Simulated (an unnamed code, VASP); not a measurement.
# RuS2 (Pa-3) in two plane-wave programs, part 2 of 2

One calculation is typed for both programs; each brings its own data sets. How far apart do they land? The cell is taken from a series of runs on this material, whose earlier steps may have relaxed, scaled, displaced or heated it; both programs get it as it stands.

VASP 6.6.1 and the unnamed code.

So far: Set-up; the unnamed code: single point, PBEsol, pair 1; VASP: single point, PBEsol, pair 1; Comparison.

## (5) the unnamed code: single point, PBEsol, pair 2

Level of this step: the unnamed code beside VASP: Kohn-Sham DFT, plane waves, PBEsol (unnamed code).

A single point takes one fixed geometry, so differences don't come from the geometry; what else differs is listed under the comparison.

The cell is taken from a series of runs on this material, whose earlier steps may have relaxed, scaled, displaced or heated it; both programs get it as it stands.

input.yaml reads:

```yaml
crystal:
  lattice:
    - [0.0, 5.58082813, 5.58082813]
    - [5.58082813, 0.0, 5.58082813]
    - [5.58082813, 5.58082813, 0.0]
  atoms:
    - { symbol: Ru, position: [0.0, 0.5, 0.5] }
    - { symbol: Ru, position: [0.5, 0.0, 0.0] }
    - { symbol: Ru, position: [-3.237877208752e-21, -3.237877208752e-21, 0.5] }
    - { symbol: Ru, position: [0.5, 0.5, 0.0] }
    - { symbol: Ru, position: [0.0, 0.5, 0.0] }
    - { symbol: Ru, position: [0.5, 0.0, 0.5] }
    - { symbol: Ru, position: [-8.094693021881e-22, -5.666285115317e-21, 7.285223719693e-21] }
    - { symbol: Ru, position: [0.5, 0.5, 0.5] }
    - { symbol: S, position: [0.3069211893348, 0.5794572135138, 0.8069919492747] }
    - { symbol: S, position: [0.8069211893348, 0.07945721351378, 0.3069919492747] }
    - { symbol: S, position: [0.07945721351378, 0.3069919492747, 0.8069211893348] }
    - { symbol: S, position: [0.5794572135138, 0.8069919492747, 0.3069211893348] }
    - { symbol: S, position: [0.3069919492747, 0.8069211893348, 0.07945721351378] }
    - { symbol: S, position: [0.8069919492747, 0.3069211893348, 0.5794572135138] }
    - { symbol: S, position: [0.3068833997501, 0.3068833997501, 0.3068833997501] }
    - { symbol: S, position: [0.8068833997501, 0.8068833997501, 0.8068833997501] }
    - { symbol: S, position: [0.1931166002499, 0.1931166002499, 0.1931166002499] }
    - { symbol: S, position: [0.6931166002499, 0.6931166002499, 0.6931166002499] }
    - { symbol: S, position: [0.1930080507253, 0.6930788106652, 0.4205427864862] }
    - { symbol: S, position: [0.6930080507253, 0.1930788106652, 0.9205427864862] }
    - { symbol: S, position: [0.4205427864862, 0.1930080507253, 0.6930788106652] }
    - { symbol: S, position: [0.9205427864862, 0.6930080507253, 0.1930788106652] }
    - { symbol: S, position: [0.1930788106652, 0.9205427864862, 0.6930080507253] }
    - { symbol: S, position: [0.6930788106652, 0.4205427864862, 0.1930080507253] }
basis:
  ecutwfc: 420.0
  ecutrho_ratio: 4
  xc_grid: 2
  fft_grid_basis: typed
  precision: f64
kpoints:
  mp_grid: { grid: [1, 1, 1], shift: [0.25, 0.25, 0.25] }
hamiltonian:
  xc: pbesol
  pseudopotentials:
    kind: paw
    xc_functional: pbe
    paw: { folder: soft_1, S: "soft_1/S.paw", Ru: "soft_1/Ru.paw" }
scf:
  max_iter: 100
  self_checks: high
  occupations: { method: fermi_dirac, width: 0.01 }
output:
  forces: true
checkpoint:
  write: "../host.s1.run"
  compress: false
  write_wavefunctions: true
  write_every: 100000
```

The run is started by

```
$ dft run input.yaml --threads 4 --pin off --max-ram 15073MiB --backend cpu --events-out ev --progress --plain --runs-dir out
```

Numbers of over 12 decimals in the logs are rounded to 6 here.

Log:

```text
[...]
Crystal: 24 atoms, lattice volume = 347.637 Å³
Basis set: ecut = 420 eV, 6855 PW (Γ), exchange–correlation on 108×108×108 points (8 copies of the dense FFT grid, shifted against one another)
Bands: 136, of which v1, the nominal top of the filled ones, is band 112 counted from 1 (111 counted from 0)
Symmetry: 12 space group operations
[...]
k-points: 1
[...]
atom   8  Ru    -0.00000000     0.00000000    -0.00000000
[...]
atom  21  S      0.26536160    -0.10266273    -0.00058042
  atom  22  S      0.26536160    -0.10266273    -0.00058042
  atom  23  S     -0.00058042     0.26536160    -0.10266273
  atom  24  S     -0.00058042     0.26536160    -0.10266273
  max |Σ_I F_I| component: 1.11e-16 eV/Å
--- Band table (eV) ---
  k-point 0: bands = [... 108 lower, 13.1083, 13.1083, 13.1524, 13.3202, 14.5451, 15.6534, 15.9086, 15.9086, ... 20 higher]
[key lines of the parts left out:]
SCF converged after 9 iterations
Free energy (F): -60710.340674 eV
Fermi energy:    13.932674 eV
```

It took 3.7 s on 4 threads of Arm Neoverse V1, shared host; peak memory 0.54 GiB.

## (6) VASP: single point, PBEsol, pair 2

The same cell, functional, mesh and smearing now go to VASP, with its own data sets.

INCAR reads:

```
SYSTEM = RuS2
PREC = Accurate
ENCUT = 400
EDIFF = 1E-06
NELM = 120
ISMEAR = -1
SIGMA = 0.01
LREAL = .FALSE.
ALGO = Normal
GGA = PS
NBANDS = 128
LASPH = .TRUE.
LORBIT = 11
LWAVE = .FALSE.
LCHARG = .FALSE.
ISIF = 2
ISYM = 2
GGA_COMPAT = .FALSE.
EFERMI = MIDGAP
```

POSCAR reads:

```
RuS2
1.0
    0.0000000000      5.5808281300      5.5808281300
    5.5808281300      0.0000000000      5.5808281300
    5.5808281300      5.5808281300      0.0000000000
Ru S
8 16
Direct
    0.0000000000      0.5000000000      0.5000000000
    0.5000000000      0.0000000000      0.0000000000
    0.0000000000      0.0000000000      0.5000000000
    0.5000000000      0.5000000000      0.0000000000
    0.0000000000      0.5000000000      0.0000000000
    0.5000000000      0.0000000000      0.5000000000
    0.0000000000      0.0000000000      0.0000000000
    0.5000000000      0.5000000000      0.5000000000
    0.3069211893      0.5794572135      0.8069919493
    0.8069211893      0.0794572135      0.3069919493
    0.0794572135      0.3069919493      0.8069211893
    0.5794572135      0.8069919493      0.3069211893
    0.3069919493      0.8069211893      0.0794572135
    0.8069919493      0.3069211893      0.5794572135
    0.3068833998      0.3068833998      0.3068833998
    0.8068833998      0.8068833998      0.8068833998
    0.1931166002      0.1931166002      0.1931166002
    0.6931166002      0.6931166002      0.6931166002
    0.1930080507      0.6930788107      0.4205427865
    0.6930080507      0.1930788107      0.9205427865
    0.4205427865      0.1930080507      0.6930788107
    0.9205427865      0.6930080507      0.1930788107
    0.1930788107      0.9205427865      0.6930080507
    0.6930788107      0.4205427865      0.1930080507
```

KPOINTS reads:

```
Points of the shifted mesh
1
Reciprocal
 0.2500000000  0.2500000000  0.2500000000 1
```

PAW data sets: Ru_pv and S (PBE family, release 64).

The run is started by

```
$ mpirun -np 4 vasp_std
```

Log:

```text
[banner, memory and clock lines left out]
running    4 mpi-ranks, on    1 nodes
[...]
[... a notice as in an earlier step ...]

 [... a notice as in an earlier step ...]

 LDA part: xc-table for (Slater+PW92), standard interpolation
 POSCAR, INCAR and KPOINTS ok, starting setup
[...]
entering main loop
       N       E                     dE             d eps       ncg     rms          rms(c)
DAV:   1     0.175497126182E+04    0.17550E+04   -0.97586E+04   304   0.131E+03
DAV:   2    -0.404336185946E+02   -0.17954E+04   -0.17188E+04   288   0.381E+02
DAV:   3    -0.171779694212E+03   -0.13135E+03   -0.12818E+03   312   0.948E+01
DAV:   4    -0.175445140570E+03   -0.36654E+01   -0.36295E+01   296   0.160E+01
[...]
DAV:  13    -0.170911521597E+03   -0.11797E-04   -0.62283E-05   280   0.248E-02    0.348E-02
DAV:  14    -0.170911517348E+03    0.42484E-05   -0.21059E-05   288   0.148E-02    0.968E-03
DAV:  15    -0.170911517223E+03    0.12594E-06   -0.31563E-06   200   0.585E-03
   1 F= -.17091152E+03 E0= -.17091152E+03  d E =0.000000E+00
```

Parts of OUTCAR (step 6):

```text
  Total       -7.9645649     -7.9645649     -7.9645649      2.5894273      2.5894273      2.5894273
  in kB      -36.7068145    -36.7068145    -36.7068145     11.9340641     11.9340641     11.9340641
  external PRESSURE =     -36.7068145 kB  Pullay stress =       0.0000000 kB

 POSITION                                       TOTAL-FORCE (eV/Angst)
 -----------------------------------------------------------------------------------
      5.58083      2.79041      2.79041        -0.000000      0.000000     -0.000000
      0.00000      2.79041      2.79041        -0.000000      0.000000     -0.000000
      2.79041      2.79041      0.00000        -0.000000     -0.000000     -0.000000
      2.79041      2.79041      5.58083        -0.000000     -0.000000     -0.000000
      2.79041      0.00000      2.79041        -0.000000     -0.000000     -0.000000
      2.79041      5.58083      2.79041        -0.000000     -0.000000     -0.000000
      0.00000      0.00000      0.00000        -0.000000      0.000000     -0.000000
      5.58083      5.58083      5.58083        -0.000000     -0.000000     -0.000000
      7.73753      6.21656      4.94673         0.011740     -0.277934      0.113841
      2.15671      6.21656      4.94673         0.011740     -0.277934      0.113841
      6.21656      4.94673      2.15671        -0.277934      0.113841      0.011740
      6.21656      4.94673      7.73753        -0.277934      0.113841      0.011740
      4.94673      2.15671      6.21656         0.113841      0.011740     -0.277934
      4.94673      7.73753      6.21656         0.113841      0.011740     -0.277934
[...]
-----------------------------------------------------------------------------------
    total drift:                               -0.000000      0.000000     -0.000000

  FREE ENERGIE OF THE ION-ELECTRON SYSTEM (eV)
  ---------------------------------------------------
  free  energy   TOTEN  =      -170.9115172226 eV

  energy  without entropy=     -170.9115172226  energy(sigma->0) =     -170.91151722

[... 1 part as in an earlier step ...]

[... 2 further parts left out ...]
[key lines of the parts left out:]
E-fermi :   9.5273
```

The run ends at a pressure of -3.67 GPa, with forces up to 0.30 eV/Å.

## (7) Comparison

What differs besides the data sets and the points named for the pairs above, as far as they apply: the data sets hold 224 valence electrons in the unnamed code (on its PAW soft_1 files) and 208 in VASP. Total energies have different zeros and are not compared.

The two programs side by side:

```csv
quantity,unnamed code,VASP,difference
gap on the k mesh (eV),1.225,1.225,0.000
```

Forces on 9 of the 24 atoms, those with the largest forces and the largest differences (eV/Å; atoms numbered as in POSCAR):

```csv
atom,"unnamed code x, y, z","VASP x, y, z"
S9,"0.001, -0.265, 0.103","0.012, -0.278, 0.114"
S10,"0.001, -0.265, 0.103","0.012, -0.278, 0.114"
S11,"-0.265, 0.103, 0.001","-0.278, 0.114, 0.012"
S12,"-0.265, 0.103, 0.001","-0.278, 0.114, 0.012"
S13,"0.103, 0.001, -0.265","0.114, 0.012, -0.278"
S14,"0.103, 0.001, -0.265","0.114, 0.012, -0.278"
S19,"-0.103, -0.001, 0.265","-0.114, -0.012, 0.278"
S21,"0.265, -0.103, -0.001","0.278, -0.114, -0.012"
S22,"0.265, -0.103, -0.001","0.278, -0.114, -0.012"
```

The forces differ by 9.3 meV/Å r.m.s., which is 7.6 % of the r.m.s. force of 0.123 eV/Å (both taken over all components). A gap on the mesh is an upper bound, since the band edges may lie between its points.

## (8) VASP: single point, PBEsol, pair 3

With cell and atoms fixed, the geometry can't cause a difference; cores, projectors, grids and the points listed under the comparison can. This pair takes another cell of the material, with 12 atoms against 24 for the pair before.

Changes to INCAR since step 6:

```diff
@@ -10,3 +10,3 @@
 GGA = PS
-NBANDS = 128
+NBANDS = 64
 LASPH = .TRUE.
@@ -16,4 +16,4 @@
 ISIF = 2
-ISYM = 2
 GGA_COMPAT = .FALSE.
 EFERMI = MIDGAP
+KPAR = 4
```

POSCAR reads:

```
RuS2
1.0
    5.5808281292      0.0000000000      0.0000000000
    0.0000000000      5.5808281292      0.0000000000
    0.0000000000      0.0000000000      5.5808281292
Ru S
4 8
Direct
    0.0000000000      0.5000000000      0.5000000000
    0.5000000000      0.5000000000      0.0000000000
    0.5000000000      0.0000000000      0.5000000000
    0.0000000000      0.0000000000      0.0000000000
    0.3862783134      0.1137216866      0.8862783134
    0.1137216866      0.8862783134      0.3862783134
    0.8862783134      0.3862783134      0.1137216866
    0.6137216866      0.6137216866      0.6137216866
    0.3862783134      0.3862783134      0.3862783134
    0.1137216866      0.6137216866      0.8862783134
    0.8862783134      0.1137216866      0.6137216866
    0.6137216866      0.8862783134      0.1137216866
```

KPOINTS reads:

```
Automatic mesh
0
Gamma
5 5 5
0 0 0
```

The run is started by

```
$ mpirun -np 4 vasp_std
```

Log:

```text
[banner, memory and clock lines left out]
running    4 mpi-ranks, on    1 nodes
[...]
[... a notice as in an earlier step ...]

 LDA part: xc-table for (Slater+PW92), standard interpolation
 POSCAR, INCAR and KPOINTS ok, starting setup
[...]
entering main loop
       N       E                     dE             d eps       ncg     rms          rms(c)
DAV:   1     0.858491156978E+03    0.85849E+03   -0.49195E+04  1608   0.130E+03
DAV:   2    -0.237387137963E+02   -0.88223E+03   -0.85217E+03  1576   0.379E+02
DAV:   3    -0.847489957498E+02   -0.61010E+02   -0.59538E+02  1728   0.913E+01
DAV:   4    -0.863211019137E+02   -0.15721E+01   -0.15646E+01  1608   0.150E+01
[...]
DAV:  13    -0.840750663842E+02    0.53356E-05   -0.13710E-05  1592   0.216E-02    0.256E-02
DAV:  14    -0.840750645364E+02    0.18478E-05   -0.66555E-06  1208   0.133E-02    0.740E-03
DAV:  15    -0.840750641276E+02    0.40882E-06   -0.29511E-07   704   0.261E-03
   1 F= -.84075064E+02 E0= -.84075064E+02  d E =-.778270E-12
```

From OUTCAR (step 8):

```text
  Total       -0.3794456     -0.3794456     -0.3794456     -0.0000000     -0.0000000      0.0000000
  in kB       -3.4975519     -3.4975519     -3.4975519     -0.0000000     -0.0000000      0.0000000
  external PRESSURE =      -3.4975519 kB  Pullay stress =       0.0000000 kB

 POSITION                                       TOTAL-FORCE (eV/Angst)
 -----------------------------------------------------------------------------------
      0.00000      2.79041      2.79041         0.000000      0.000000      0.000000
      2.79041      2.79041      0.00000         0.000000      0.000000      0.000000
      2.79041      0.00000      2.79041         0.000000      0.000000      0.000000
      0.00000      0.00000      0.00000         0.000000      0.000000      0.000000
      2.15575      0.63466      4.94617         0.012039     -0.012039      0.012039
      0.63466      4.94617      2.15575        -0.012039      0.012039      0.012039
      4.94617      2.15575      0.63466         0.012039      0.012039     -0.012039
      3.42508      3.42508      3.42508        -0.012039     -0.012039     -0.012039
      2.15575      2.15575      2.15575         0.012039      0.012039      0.012039
      0.63466      3.42508      4.94617        -0.012039     -0.012039      0.012039
      4.94617      0.63466      3.42508         0.012039     -0.012039     -0.012039
      3.42508      4.94617      0.63466        -0.012039      0.012039     -0.012039
 -----------------------------------------------------------------------------------
    total drift:                                0.000000      0.000000      0.000000

  FREE ENERGIE OF THE ION-ELECTRON SYSTEM (eV)
  ---------------------------------------------------
  free  energy   TOTEN  =       -84.0750641276 eV

  energy  without entropy=      -84.0750641276  energy(sigma->0) =      -84.07506413

[... 3 further parts left out ...]
[key lines of the parts left out:]
E-fermi :   9.3790
```

The run ends at a pressure of -0.35 GPa, with forces up to 0.021 eV/Å.

## (9) the unnamed code: single point, PBEsol, pair 3

The same cell, functional, mesh and smearing now go to the unnamed code.

The cell is taken from a series of runs on this material, whose earlier steps may have relaxed, scaled, displaced or heated it; both programs get it as it stands.

input.yaml reads:

```yaml
crystal:
  lattice:
    - [5.5808281292, 0.0, 0.0]
    - [0.0, 5.5808281292, 0.0]
    - [0.0, 0.0, 5.5808281292]
  atoms:
    - { symbol: Ru, position: [0.0, 0.5, 0.5] }
    - { symbol: Ru, position: [0.5, 0.5, 0.0] }
    - { symbol: Ru, position: [0.5, 0.0, 0.5] }
    - { symbol: Ru, position: [0.0, 0.0, 0.0] }
    - { symbol: S, position: [0.3862783134, 0.1137216866, 0.8862783134] }
    - { symbol: S, position: [0.1137216866, 0.8862783134, 0.3862783134] }
    - { symbol: S, position: [0.8862783134, 0.3862783134, 0.1137216866] }
    - { symbol: S, position: [0.6137216866, 0.6137216866, 0.6137216866] }
    - { symbol: S, position: [0.3862783134, 0.3862783134, 0.3862783134] }
    - { symbol: S, position: [0.1137216866, 0.6137216866, 0.8862783134] }
    - { symbol: S, position: [0.8862783134, 0.1137216866, 0.6137216866] }
    - { symbol: S, position: [0.6137216866, 0.8862783134, 0.1137216866] }
basis:
  ecutwfc: 420
  xc_grid: 2
hamiltonian:
  xc: pbesol
  pseudopotentials: { kind: paw, paw: { folder: soft_1 }, xc_functional: pbe }
kpoints:
  mp_grid: { grid: [5, 5, 5] }
scf:
  occupations: { method: fermi_dirac, width: 0.01 }
  max_iter: 80
```

The run is started by

```
$ dft run input.yaml --threads 4 --pin off --max-ram 15073MiB --backend cpu --events-out ev --progress --plain --runs-dir out
```

Log:

```text
[...]
Crystal: 12 atoms, lattice volume = 173.818 Å³
Basis set: ecut = 420 eV, 3407 PW (Γ), exchange–correlation on 80×80×80 points (8 copies of the dense FFT grid, shifted against one another)
Bands: 68, of which v1, the nominal top of the filled ones, is band 56 counted from 1 (55 counted from 0)
Symmetry: 24 space group operations
[...]
k-points: 11 of 125
[...]
SCF iter   1: F=—  HF=-30354.898405 eV  |F-HF|=—  |Δ(HF+E_count)|=         —  Δρ=6.94e-2  dr2=3.59e0  ethr=3.10e-3  ⟨swp⟩=7.7  Hψ=3466  notcnv=0
[...]
SCF iter   8: F=-30353.794544 eV  HF=-30353.794544 eV  |F-HF|=3.56e-9  |Δ(HF+E_count)|=   4.19e-7  Δρ=3.68e-6  dr2=1.57e-8  ethr=1.55e-10  ⟨swp⟩=2.1  Hψ=2506  notcnv=0
SCF 1 converged in 8 iterations: F = -30353.794544 eV  dr2 = 1.57e-8
[...]
SCF converged after 8 iterations
Free energy (F): -30353.794544 eV
[...]
Internal energy: -30353.794544 eV  (E = F + TS)
E sigma→0 (E₀):  -30353.794544 eV
Fermi energy:    13.793560 eV
[...]
```

It took 2.6 s on 4 threads of Arm Neoverse V1, shared host; peak memory 0.57 GiB.

## (10) Differences

What differs besides the data sets and the points named for the pairs above, as far as they apply: the data sets hold 112 valence electrons in the unnamed code (on its PAW soft_1 files) and 104 in VASP. Total energies have different zeros and are not compared.

Compared:

```csv
quantity,unnamed code,VASP,difference
gap on the k mesh (eV),0.492,0.486,+0.005
```

A gap on the mesh is an upper bound, since the band edges may lie between its points.

## (11) What came out

| Quantity | Value |
| --- | --- |
| difference in gap on the k mesh (single point, PBEsol, pair 1) | 0.0033 eV |
| r.m.s. force difference (single point, PBEsol, pair 2) | 9.3 meV/Å |
| difference in gap on the k mesh (single point, PBEsol, pair 3) | 0.0054 eV |

What this shows: The r.m.s. force difference is 9.3 meV/Å (single point, PBEsol, pair 2), within the 12 meV/Å picked in this series as the mark of a large difference. The data sets hold unlike numbers of valence electrons (224 in the unnamed code and 208 in VASP and 112 in the unnamed code and 104 in VASP), so part of the differences may come from the potentials. 1 further pair of this series is not shown here. Such differences can come from data sets, numerical settings and the points named under the comparisons, not from the functional's error against experiment.

[Lines on the potential files, build, host, timing and source positions are cut from VASP's logs without a mark.]

[Logs are printed without paths, hosts, clocks, repeated set-up lines and the standing remarks that a program may print on its own settings, such as how far it seeks lower states.]

[Hosts, paths, dates, database ids (printed as entryN), source tags and the programs' standing remarks are cut or masked in the printed files.]

[VASP runs that did not converge can be left out without a line of their own.]
